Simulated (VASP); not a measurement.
# ThSb (Fm-3m) in VASP: further runs

One crystal, ThSb, is run at these levels: PBEsol, PBE; tasks: electric field gradients.

Everything below comes from runs of VASP 6.6.1. Logs are shortened: lines on timing, memory, paths and dates and some standing lists are left out, and cuts for length are marked.

**1. The crystal as given**

It takes space group Fm-3m (No. 225, cubic). The conventional cell has a = 6.318 Å, b = 6.318 Å, c = 6.318 Å, α = 90.00°, β = 90.00°, γ = 90.00°. Around Th (site symmetry m-3m) lie 6 Sb at 3.16 Å. Sb (site symmetry m-3m) has 6 Th at 3.16 Å as nearest neighbours.

**2. Electric field gradients, PBEsol**

INCAR

```
ALGO = Fast ; EDIFF = 1E-8
ENCUT = 520 ; GGA = PS
ISIF = 2 ; ISMEAR = -1
LASPH = T ; LCHARG = F
LEFG = T ; LREAL = F
LWAVE = F ; NBANDS = 16
NELM = 60 ; PREC = Accurate
SIGMA = 0.05
```

KPOINTS

```
k-points
0
Gamma
  9 9 9
```

POSCAR

```
ThSb
1.0
    0.0000000000      3.1590000000      3.1590000000
    3.1590000000      0.0000000000      3.1590000000
    3.1590000000      3.1590000000      0.0000000000
Th Sb
1 1
Direct
    0.0000000000      0.0000000000      0.0000000000
    0.5000000000      0.5000000000      0.5000000000
```

Potentials or basis: VASP PAW PBE potentials, release 64 (Th, Sb).

Started as:

```sh
$ cat potpaw_PBE.64/Th/POTCAR potpaw_PBE.64/Sb/POTCAR > POTCAR
$ mpirun -np 1 vasp_std > vasp.out
```

OUTCAR:

```text
EDIFF = 1E-8
   ENCUT = 520
   GGA = PS
   ISIF = 2
   ISMEAR = -1
   LASPH = T
   LREAL = F
   NELM = 60
   PREC = Accurate

 ion  position               nearest neighbor table
   1  0.000  0.000  0.000-   2 3.16   2 3.16   2 3.16   2 3.16   2 3.16   2 3.16
   2  0.500  0.500  0.500-   1 3.16   1 3.16   1 3.16   1 3.16   1 3.16   1 3.16

  LATTYP: Found a face centered cubic cell.
 ALAT       =     6.3180000000

  Lattice vectors:

 A1 = (   0.0000000000,   3.1590000000,   3.1590000000)
 A2 = (   3.1590000000,   0.0000000000,   3.1590000000)
 A3 = (   3.1590000000,   3.1590000000,   0.0000000000)

Analysis of symmetry for initial positions (statically):
=====================================================================
 Subroutine PRICEL returns:
 Original cell was already a primitive cell.

 Routine SETGRP: Setting up the symmetry group for a
 face centered cubic supercell.

 Subroutine GETGRP returns: Found 48 space group operations
 (whereof 48 operations were pure point group operations)
 out of a pool of 48 trial point group operations.

The static configuration has the point symmetry O_h .

Analysis of symmetry for dynamics (positions and initial velocities):
=====================================================================
 Subroutine PRICEL returns:
 Original cell was already a primitive cell.

 Routine SETGRP: Setting up the symmetry group for a
 face centered cubic supercell.

 Subroutine GETGRP returns: Found 48 space group operations
 (whereof 48 operations were pure point group operations)
 out of a pool of 48 trial point group operations.

The dynamic configuration has the point symmetry O_h .

 Subroutine INISYM returns: Found 48 space group operations
 (whereof 48 operations are pure point group operations),
 and found     1 'primitive' translations

----------------------------------------------------------------------------------------

                                     Primitive cell

  volume of cell :      63.0491

  direct lattice vectors                    reciprocal lattice vectors
     0.000000000  3.159000000  3.159000000    -0.158277936  0.158277936  0.158277936
     3.159000000  0.000000000  3.159000000     0.158277936 -0.158277936  0.158277936
     3.159000000  3.159000000  0.000000000     0.158277936  0.158277936 -0.158277936

  length of vectors
     4.467500644  4.467500644  4.467500644     0.274145427  0.274145427  0.274145427

  position of ions in fractional coordinates (direct lattice)
     0.000000000  0.000000000  0.000000000
     0.500000000  0.500000000  0.500000000

  ion indices of the primitive-cell ions
   primitive index   ion index
                 1           1
                 2           2

----------------------------------------------------------------------------------------

 KPOINTS: k-points

Automatic generation of k-mesh.
 Grid dimensions read from file:
 generate k-points for:    9    9    9

 Generating k-lattice:

  Cartesian coordinates                     Fractional coordinates (reciprocal lattice)
    -0.017586437  0.017586437  0.017586437     0.111111111  0.000000000  0.000000000
     0.017586437 -0.017586437  0.017586437     0.000000000  0.111111111  0.000000000
     0.017586437  0.017586437 -0.017586437     0.000000000  0.000000000  0.111111111

  Length of vectors
     0.030460603  0.030460603  0.030460603

  Shift w.r.t. Gamma in fractional coordinates (k-lattice)
     0.000000000  0.000000000  0.000000000

 Subroutine IBZKPT returns following result:
 ===========================================

 Found     35 irreducible k-points:

 Following reciprocal coordinates:
            Coordinates               Weight
  0.000000  0.000000  0.000000      1.000000
  0.111111  0.000000  0.000000      8.000000
  0.222222  0.000000  0.000000      8.000000
  0.333333  0.000000  0.000000      8.000000
  0.444444  0.000000  0.000000      8.000000
  0.111111  0.111111  0.000000      6.000000
[... 16 lines left out ...]
 -0.333333  0.333333  0.000000     12.000000
  0.444444  0.444444  0.000000      6.000000
 [... further k-points ...]
   k-points           NKPTS =     35   k-points in BZ     NKDIM =     35   number of bands    NBANDS=     16
   number of dos      NEDOS =    301   number of ions     NIONS =      2
   total plane-waves  NPLWV =  46656
   dimension x,y,z NGX =    36 NGY =   36 NGZ =   36
   dimension x,y,z NGXF=    72 NGYF=   72 NGZF=   72
   ions per type =               1   1
   NGX,Y,Z   is equivalent  to a cutoff of  13.40, 13.40, 13.40 a.u.
   NGXF,Y,Z  is equivalent  to a cutoff of  26.79, 26.79, 26.79 a.u.
 SYSTEM =  unknown system
   PREC   = accura    normal or accurate (medium, high low for compatibility)
   ISTART =      0    job   : 0-new  1-cont  2-samecut
   ICHARG =      2    charge: 1-file 2-atom 10-const
   ISPIN  =      1    spin polarized calculation?
   LNONCOLLINEAR =      F non collinear calculations
   LSORBIT =      F    spin-orbit coupling
   LASPH  =      T    aspherical Exc in radial PAW
   ENCUT  =  520.0 eV  38.22 Ry    6.18 a.u.   8.31  8.31  8.31*2*pi/ulx,y,z
   NELM   =     60;   NELMIN=  2; NELMDL= -5     # of ELM steps
   EDIFF  = 0.1E-07   stopping-criterion for ELM
   LREAL  =      F    real-space projection
   EDIFFG = 0.1E-06   stopping-criterion for IOM
   NSW    =      0    number of steps for IOM
   IBRION =     -1    ionic relax: 0-MD 1-quasi-New 2-CG
   NFREE  =      0    steps in history (QN), initial steepest desc. (CG)
   ISIF   =      2    stress and relaxation
   ISYM   =      2    0-nonsym 1-usesym 2-fastsym
   POTIM  = 0.5000    time-step for ionic-motion
   TEBEG  =    0.0;   TEEND  =   0.0 temperature during run
   PSTRESS=    0.0 pullay stress
   NELECT =      17.0000    total number of electrons
   NUPDOWN=      -1.0000    fix difference up-down
   EMIN   =  10.00;   EMAX   =-10.00  energy-range for DOS
   EFERMI =   0.00;   METHOD = LEGACY
   ISMEAR =    -1;   SIGMA  =   0.05  broadening in eV -4-tet -1-fermi 0-gaus
   EFERMI_NEDOS =   21; number of points for ismear=-14 and -15
   IALGO  =     68    algorithm
   IMIX   =      4    mixing-type and parameters
     AMIX     =   0.40;   BMIX     =  1.00
     AMIX_MAG =   1.60;   BMIX_MAG =  1.00
  volume/ion in A,a.u.               =      31.52       212.74
  Fermi-wavevector in a.u.,A,eV,Ry     =   1.057625  1.998621 15.219064  1.118570
  Thomas-Fermi vector in A             =   2.192904
   LORBIT       =      0    0 simple, 1 ext, 2 COOP (PROOUT), +10 PAW based schemes
   GGA     = PS    functional components
   LHFCALC =     F    Hartree Fock is set to
   AEXX    =    0.0000 exact exchange contribution
   IVDW    =     0    specifies the selected vdW correction
   LEPSILON=     F    determine dielectric tensor
   LRPA    =     F    only Hartree local field effects (RPA)
 non-spin polarized calculation
 RMM-DIIS sequential band-by-band and
  energy-cutoff  :      520.00
  volume of cell :       63.05
 maximum number of plane-waves:      1720
 NGX is ok and might be reduce to    36
   NGX = 17   NGY = 17   NGZ = 17

 number of electron      17.0000000 magnetization

 Free energy of the ion-electron system (eV)
  ---------------------------------------------------
  ext. energy  EPLUGINS =         0.00000000
  ---------------------------------------------------
  free energy    TOTEN  =       -14.47666554 eV

  energy without entropy =      -14.46595005  energy(sigma->0) =      -14.47130779

 E-fermi :   7.4701     XC(G=0): -10.2847

 val. band max:        7.4586612505   @ k =   0.4444   0.2222   0.1111
 cond. band min:       7.4875519406   @ k =   0.2222   0.0000   0.0000
 fundamental gap:      0.0288906900
 Fermi energy:         7.4700753409

 k-point     1 :       0.0000    0.0000    0.0000
  band No.  band energies     occupation
      1     -32.7528      2.00000
      2     -10.5441      2.00000
      3     -10.5441      2.00000
      4     -10.5441      2.00000
      5      -2.9640      2.00000
      6       6.3365      2.00000
[... 8 lines left out ...]
     15       9.5282      0.00000
     16      10.2698      0.00000

 k-point     2 :       0.1111    0.0000    0.0000
  band No.  band energies     occupation
      1     -32.7512      2.00000
      2     -10.6069      2.00000
      3     -10.5462      2.00000
      4     -10.5462      2.00000
      5      -2.7782      2.00000
      6       5.6506      2.00000
[... 8 lines left out ...]
     15       9.5552      0.00000
     16      10.3838      0.00000
[... 387 lines left out ...]
      5      -1.5904      2.00000
      6       3.6548      2.00000
[... 8 lines left out ...]
     15       9.4525      0.00000
     16       9.9939      0.00000

 k-point    24 :       0.4444    0.4444    0.0000
  band No.  band energies     occupation
      1     -32.7345      2.00000
      2     -10.8963      2.00000
      3     -10.6846      2.00000
      4     -10.6846      2.00000
      5      -2.1678      2.00000
      6       4.9177      2.00000
[... 8 lines left out ...]
     15       9.5744      0.00000
     16      10.4431      0.00000

 [... further k-points ...]
[... 5 lines left out ...]
  --------------------------------------------------------------------------------------
  -------------------------------------------------------------------------------------
  Total       -0.3176089     -0.3176089     -0.3176089      0.0000000     -0.0000000      0.0000000
  in kB       -8.0709452     -8.0709452     -8.0709452      0.0000000     -0.0000000      0.0000000
  external PRESSURE =      -8.0709452 kB  Pullay stress =       0.0000000 kB

 VOLUME and BASIS-vectors are now :
 -----------------------------------------------------------------------------
  energy-cutoff  :      520.00
  volume of cell :       63.05
      direct lattice vectors                 reciprocal lattice vectors
     0.000000000  3.159000000  3.159000000    -0.158277936  0.158277936  0.158277936
     3.159000000  0.000000000  3.159000000     0.158277936 -0.158277936  0.158277936
     3.159000000  3.159000000  0.000000000     0.158277936  0.158277936 -0.158277936

 POSITION                                       TOTAL-FORCE (eV/Angst)
 -----------------------------------------------------------------------------------
      0.00000      0.00000      0.00000         0.000000     -0.000000      0.000000
      3.15900      3.15900      3.15900        -0.000000      0.000000     -0.000000
 -----------------------------------------------------------------------------------
    total drift:                               -0.000000      0.000000      0.000000

  FREE ENERGIE OF THE ION-ELECTRON SYSTEM (eV)
  ---------------------------------------------------
  free  energy   TOTEN  =       -14.4766655427 eV

  energy  without entropy=      -14.4659500460  energy(sigma->0) =      -14.47130779

 Electric field gradients (V/A^2)
---------------------------------------------------------------------
 ion       V_xx      V_yy      V_zz      V_xy      V_xz      V_yz
---------------------------------------------------------------------
   1       0.000    -0.000    -0.000     0.000     0.000     0.000
   2       0.000     0.000    -0.000    -0.000    -0.000    -0.000
---------------------------------------------------------------------

 Electric field gradients after diagonalization (V/A^2)
 (convention: |V_zz| > |V_xx| > |V_yy|)
----------------------------------------------------------------------
 ion       V_xx      V_yy      V_zz     asymmetry (V_yy - V_xx)/ V_zz
----------------------------------------------------------------------
   1      -0.000    -0.000     0.001       0.000
   2       0.000     0.000    -0.000       0.000
----------------------------------------------------------------------

           NMR quadrupolar parameters

 Cq : quadrupolar parameter    Cq=e*Q*V_zz/h
 eta: asymmetry parameters     (V_yy - V_xx)/ V_zz
 Q  : nuclear electric quadrupole moment in mb (millibarn)
----------------------------------------------------------------------
 ion       Cq(MHz)       eta       Q (mb)
----------------------------------------------------------------------
   1       0.000       0.000       1.000
   2      -0.000       0.000       1.000
----------------------------------------------------------------------
```

Run time: 76 s. Hardware: 1 thread of Intel Xeon 6975P-C (Granite Rapids), shared host; peak memory 0.25 GiB.

Results:

| Property | Result |
| --- | --- |
| Free energy | -14.4767 eV |
| Pressure | -0.8 GPa |
| Band gap on the k mesh | none (metal or under the smearing width) |

Electric field gradients, principal values (V/Å²):
```csv
atom,Vxx,Vyy,Vzz
1 Th,0.000,0.000,0.001
2 Sb,0.000,0.000,0.000
```

Caveat: the PAW data sets were made with another functional, which shifts forces and pressure a little; spin-orbit coupling is left out, which moves the levels of the heavy elements.

[end of part 1 of 3]
